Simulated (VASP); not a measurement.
# Li3Mg (P1) in VASP: single point with PBEsol

Aim: the single point of Li3Mg with PBEsol.

All numbers are computed with VASP 6.6.1; they aren't measurements. Logs are shortened: lines on timing, memory, paths and dates and some standing lists are left out, and cuts for length are marked.

## 1. The cell of the first run

The typed cell holds 4 atoms: a = 4.307 Å, b = 4.492 Å, c = 4.304 Å, α = 91.31°, β = 92.45°, γ = 93.65°.

## 2. Single point, PBEsol

INCAR

```
SYSTEM = Li3Mg
PREC = Accurate
ENCUT = 750
EDIFF = 1E-6
ISMEAR = 1
SIGMA = 0.1
LREAL = .False.
LASPH = .True.
NELM = 120
ALGO = Normal
ISIF = 2
LWAVE = .False.
LCHARG = .False.
GGA = PS
NBANDS = 14
GGA_COMPAT = .False.
```

KPOINTS

```
Automatic mesh
0
Gamma
  4 4 4
  0 0 0
```

POSCAR

```
Li3Mg
1.0
    4.3038800000     -0.1408000000     -0.0929100000
   -0.1408000000      4.4890700000     -0.0518500000
   -0.0929100000     -0.0518500000      4.3024700000
Li Mg
3 1
Direct
    0.5260371541      0.4763805389      0.9585969327
    0.5225500000      0.0051800000      0.5248400000
    0.0158700000      0.5025300000      0.5231100000
    0.9883800000      0.0377100000      0.9803200000
```

Potentials or basis: VASP PAW PBE potentials, release 64 (Li_sv, Mg).

Run with:

```bash
> cat potpaw_PBE.64/Li_sv/POTCAR potpaw_PBE.64/Mg/POTCAR > POTCAR
> mpirun -np 1 vasp_std > vasp.out
```

OUTCAR:

```text
SYSTEM = Li3Mg
   PREC = Accurate
   ENCUT = 750
   EDIFF = 1E-6
   ISMEAR = 1
   LREAL = .False.
   LASPH = .True.
   NELM = 120
   ISIF = 2
   GGA = PS

 ion  position               nearest neighbor table
   1  0.526  0.476  0.959-   4 2.89   4 2.95   4 3.11
   2  0.523  0.005  0.525-   4 2.74   4 3.09
   3  0.016  0.503  0.523-   4 2.90   4 3.08   4 3.09
   4  0.988  0.038  0.980-   2 2.74   1 2.89   3 2.90   1 2.95   3 3.08   3 3.09   2 3.09   1 3.11

  LATTYP: Found a triclinic cell.
 ALAT       =     4.3071846910
 B/A-ratio  =     1.4901016985
 C/A-ratio  =     0.9992107865
 COS(alpha) =     0.0126548382
 COS(beta)  =     0.0427419221
 COS(gamma) =     0.7157060540

  Lattice vectors:

 A1 = (   4.3038800000,  -0.1408000000,  -0.0929100000)
 A2 = (   4.4446800000,  -4.6298700000,  -0.0410600000)
 A3 = (   0.0929100000,   0.0518500000,  -4.3024700000)

Analysis of symmetry for initial positions (statically):
=====================================================================
 Subroutine PRICEL returns:
 Original cell was already a primitive cell.

 Routine SETGRP: Setting up the symmetry group for a
 triclinic supercell.

 Subroutine GETGRP returns: Found  1 space group operations
 (whereof  1 operations were pure point group operations)
 out of a pool of  2 trial point group operations.

The static configuration has the point symmetry C_1 .

Analysis of symmetry for dynamics (positions and initial velocities):
=====================================================================
 Subroutine PRICEL returns:
 Original cell was already a primitive cell.

 Routine SETGRP: Setting up the symmetry group for a
 triclinic supercell.

 Subroutine GETGRP returns: Found  1 space group operations
 (whereof  1 operations were pure point group operations)
 out of a pool of  2 trial point group operations.

The dynamic configuration has the point symmetry C_1 .

 Subroutine INISYM returns: Found  1 space group operations
 (whereof  1 operations are pure point group operations),
 and found     1 'primitive' translations

----------------------------------------------------------------------------------------

                                     Primitive cell

  volume of cell :      82.9885

  direct lattice vectors                    reciprocal lattice vectors
     4.303880000 -0.140800000 -0.092910000     0.232699583  0.007357704  0.005113717
    -0.140800000  4.489070000 -0.051850000     0.007357704  0.223026944  0.002846633
    -0.092910000 -0.051850000  4.302470000     0.005113717  0.002846633  0.232569364

  length of vectors
     4.307184691  4.491576842  4.303785403     0.232872029  0.223166433  0.232642994

  position of ions in fractional coordinates (direct lattice)
     0.526037154  0.476380539  0.958596933
     0.522550000  0.005180000  0.524840000
     0.015870000  0.502530000  0.523110000
     0.988380000  0.037710000  0.980320000

  ion indices of the primitive-cell ions
   primitive index   ion index
                 1           1
                 2           2
                 3           3
                 4           4

----------------------------------------------------------------------------------------

 KPOINTS: Automatic mesh

Automatic generation of k-mesh.
 Grid dimensions read from file:
 generate k-points for:    4    4    4

 Generating k-lattice:

  Cartesian coordinates                     Fractional coordinates (reciprocal lattice)
     0.058174896  0.001839426  0.001278429     0.250000000  0.000000000  0.000000000
     0.001839426  0.055756736  0.000711658     0.000000000  0.250000000  0.000000000
     0.001278429  0.000711658  0.058142341    -0.000000000 -0.000000000  0.250000000

  Length of vectors
     0.058218007  0.055791608  0.058160749

  Shift w.r.t. Gamma in fractional coordinates (k-lattice)
     0.000000000  0.000000000  0.000000000

 Subroutine IBZKPT returns following result:
 ===========================================

 Found     36 irreducible k-points:

 Following reciprocal coordinates:
            Coordinates               Weight
  0.000000  0.000000  0.000000      1.000000
  0.250000  0.000000  0.000000      2.000000
  0.500000  0.000000  0.000000      1.000000
 -0.000000  0.250000 -0.000000      2.000000
  0.250000  0.250000 -0.000000      2.000000
  0.500000  0.250000  0.000000      2.000000
[... 16 lines left out ...]
  0.000000 -0.250000  0.250000      2.000000
  0.250000 -0.250000  0.250000      2.000000
 [... further k-points ...]
   k-points           NKPTS =     36   k-points in BZ     NKDIM =     36   number of bands    NBANDS=     14
   number of dos      NEDOS =    301   number of ions     NIONS =      4
   total plane-waves  NPLWV =  64000
   dimension x,y,z NGX =    40 NGY =   40 NGZ =   40
   dimension x,y,z NGXF=    80 NGYF=   80 NGZF=   80
   ions per type =               3   1
   NGX,Y,Z   is equivalent  to a cutoff of  15.44, 14.81, 15.45 a.u.
   NGXF,Y,Z  is equivalent  to a cutoff of  30.88, 29.61, 30.90 a.u.
 SYSTEM =  Li3Mg
   PREC   = accura    normal or accurate (medium, high low for compatibility)
   ISTART =      0    job   : 0-new  1-cont  2-samecut
   ICHARG =      2    charge: 1-file 2-atom 10-const
   ISPIN  =      1    spin polarized calculation?
   LNONCOLLINEAR =      F non collinear calculations
   LSORBIT =      F    spin-orbit coupling
   LASPH  =      T    aspherical Exc in radial PAW
   ENCUT  =  750.0 eV  55.12 Ry    7.42 a.u.   9.62 10.03  9.61*2*pi/ulx,y,z
   NELM   =    120;   NELMIN=  2; NELMDL= -5     # of ELM steps
   EDIFF  = 0.1E-05   stopping-criterion for ELM
   LREAL  =      F    real-space projection
   EDIFFG = 0.1E-04   stopping-criterion for IOM
   NSW    =      0    number of steps for IOM
   IBRION =     -1    ionic relax: 0-MD 1-quasi-New 2-CG
   NFREE  =      0    steps in history (QN), initial steepest desc. (CG)
   ISIF   =      2    stress and relaxation
   ISYM   =      2    0-nonsym 1-usesym 2-fastsym
   POTIM  = 0.5000    time-step for ionic-motion
   TEBEG  =    0.0;   TEEND  =   0.0 temperature during run
   PSTRESS=    0.0 pullay stress
   NELECT =      11.0000    total number of electrons
   NUPDOWN=      -1.0000    fix difference up-down
   EMIN   =  10.00;   EMAX   =-10.00  energy-range for DOS
   EFERMI =   0.00;   METHOD = LEGACY
   ISMEAR =     1;   SIGMA  =   0.10  broadening in eV -4-tet -1-fermi 0-gaus
   EFERMI_NEDOS =   21; number of points for ismear=-14 and -15
   IALGO  =     38    algorithm
   IMIX   =      4    mixing-type and parameters
     AMIX     =   0.40;   BMIX     =  1.00
     AMIX_MAG =   1.60;   BMIX_MAG =  1.00
  volume/ion in A,a.u.               =      20.75       140.01
  Fermi-wavevector in a.u.,A,eV,Ry     =   0.834705  1.577364  9.479620  0.696732
  Thomas-Fermi vector in A             =   1.948141
   LORBIT       =      0    0 simple, 1 ext, 2 COOP (PROOUT), +10 PAW based schemes
   GGA     = PS    functional components
   LHFCALC =     F    Hartree Fock is set to
   AEXX    =    0.0000 exact exchange contribution
   IVDW    =     0    specifies the selected vdW correction
   LEPSILON=     F    determine dielectric tensor
   LRPA    =     F    only Hartree local field effects (RPA)
 non-spin polarized calculation
 Methfessel and Paxton  Order N= 1 SIGMA  =   0.10
  energy-cutoff  :      750.00
  volume of cell :       82.99
 maximum number of plane-waves:      3884
 NGX is ok and might be reduce to    40
   NGX = 19   NGY = 21   NGZ = 19

 number of electron      11.0000003 magnetization

 Free energy of the ion-electron system (eV)
  ---------------------------------------------------
  ext. energy  EPLUGINS =         0.00000000
  ---------------------------------------------------
  free energy    TOTEN  =        -7.45652626 eV

  energy without entropy =       -7.45722573  energy(sigma->0) =       -7.45675942

 E-fermi :   1.0017     XC(G=0):  -7.4743

 val. band max:        0.9710133851   @ k =   0.2500  -0.2500   0.2500
 cond. band min:       1.0355049436   @ k =  -0.2500  -0.2500   0.2500
 fundamental gap:      0.0644915585
 Fermi energy:         1.0016509192

 k-point     1 :       0.0000    0.0000    0.0000
  band No.  band energies     occupation
      1     -44.6452      2.00000
      2     -44.6276      2.00000
      3     -44.6180      2.00000
      4      -3.5654      2.00000
      5       1.8706     -0.00000
      6       2.3675     -0.00000
      7       2.4684     -0.00000
      8       4.3233      0.00000
      9       4.8589      0.00000
     10       4.9500      0.00000
     11       8.1362      0.00000
     12       8.6788      0.00000
     13       9.0944      0.00000
     14       9.4862      0.00000

 k-point     2 :       0.2500    0.0000    0.0000
  band No.  band energies     occupation
      1     -44.6426      2.00000
      2     -44.6288      2.00000
      3     -44.6193      2.00000
      4      -3.1715      2.00000
      5       0.3899      2.00000
      6       2.3335     -0.00000
      7       2.9266     -0.00000
      8       4.4435      0.00000
      9       4.8451      0.00000
     10       6.1629      0.00000
     11       6.7110      0.00000
     12       7.7971      0.00000
     13       8.6466      0.00000
     14       8.9525      0.00000
[... 343 lines left out ...]
      1     -44.6415      2.00000
      2     -44.6295      2.00000
      3     -44.6195      2.00000
      4      -2.8289      2.00000
      5       0.5120      2.00000
      6       0.8699      2.06857
      7       3.2604      0.00000
      8       3.4963      0.00000
      9       6.1501      0.00000
     10       6.6116      0.00000
     11       6.8133      0.00000
     12       7.5469      0.00000
     13       7.8810      0.00000
     14       9.2649      0.00000

 k-point    24 :       0.2500   -0.2500    0.2500
  band No.  band energies     occupation
      1     -44.6401      2.00000
      2     -44.6292      2.00000
      3     -44.6212      2.00000
      4      -2.4377      2.00000
      5       0.9710      1.49256
      6       1.0882     -0.01002
      7       1.1426     -0.06285
      8       4.0950      0.00000
      9       4.6825      0.00000
     10       5.4158      0.00000
     11       7.5619      0.00000
     12       8.1267      0.00000
     13       8.8649      0.00000
     14       9.1515      0.00000

 [... further k-points ...]

------------------------ aborting loop because EDIFF is reached ----------------------------------------

  FORCE on cell =-STRESS in cart. coord.  units (eV):
  Direction    XX          YY          ZZ          XY          YZ          ZX
  --------------------------------------------------------------------------------------
  -------------------------------------------------------------------------------------
  Total        0.2183111      0.0256894     -0.1340802      0.5680625      0.2268595      0.5377508
  in kB        4.2147158      0.4959589     -2.5885531     10.9670167      4.3797509     10.3818196
  external PRESSURE =       0.7073739 kB  Pullay stress =       0.0000000 kB

 VOLUME and BASIS-vectors are now :
 -----------------------------------------------------------------------------
  energy-cutoff  :      750.00
  volume of cell :       82.99
      direct lattice vectors                 reciprocal lattice vectors
     4.303880000 -0.140800000 -0.092910000     0.232699583  0.007357704  0.005113717
    -0.140800000  4.489070000 -0.051850000     0.007357704  0.223026944  0.002846633
    -0.092910000 -0.051850000  4.302470000     0.005113717  0.002846633  0.232569364

 POSITION                                       TOTAL-FORCE (eV/Angst)
 -----------------------------------------------------------------------------------
      2.10786      2.01474      4.05076        -0.109275      0.375469      0.397821
      2.19950     -0.07753      2.20929        -0.270379     -0.122651     -0.482524
     -0.05106      2.22653      2.22313         0.016696      0.172512     -0.359643
      4.15748     -0.02071      4.12401         0.362959     -0.425330      0.444345
 -----------------------------------------------------------------------------------
    total drift:                                0.000164      0.000315      0.000927

  FREE ENERGIE OF THE ION-ELECTRON SYSTEM (eV)
  ---------------------------------------------------
  free  energy   TOTEN  =        -7.4565262616 eV

  energy  without entropy=       -7.4572257320  energy(sigma->0) =       -7.45675942
```

Wall time 31 s (1 thread of Intel Xeon (Emerald Rapids), shared host); peak memory 0.27 GiB.

Results:

| Property | Result |
| --- | --- |
| Free energy | -7.4565 eV |
| Pressure | 0.1 GPa |
| Largest force | 0.714 eV/Å |
| Band gap on the k mesh | zero (an odd number of electrons rules out a gap without spin polarisation) |

Forces on the atoms (eV/Å):
```
Li  -0.109  0.375  0.398
Li  -0.270 -0.123 -0.483
Li   0.017  0.173 -0.360
Mg   0.363 -0.425  0.444
```

Stress tensor (GPa, compression positive):
```
 0.42  1.10  1.04
 1.10  0.05  0.44
 1.04  0.44 -0.26
```

Caveat: the k points lie up to 0.37 Å⁻¹ apart, too coarse for converged energies and pressures of a metal; the PAW data sets were made with another functional, which shifts forces and pressure a little.

The gap in the log of VASP goes by the Fermi energy; the results here count the filled bands.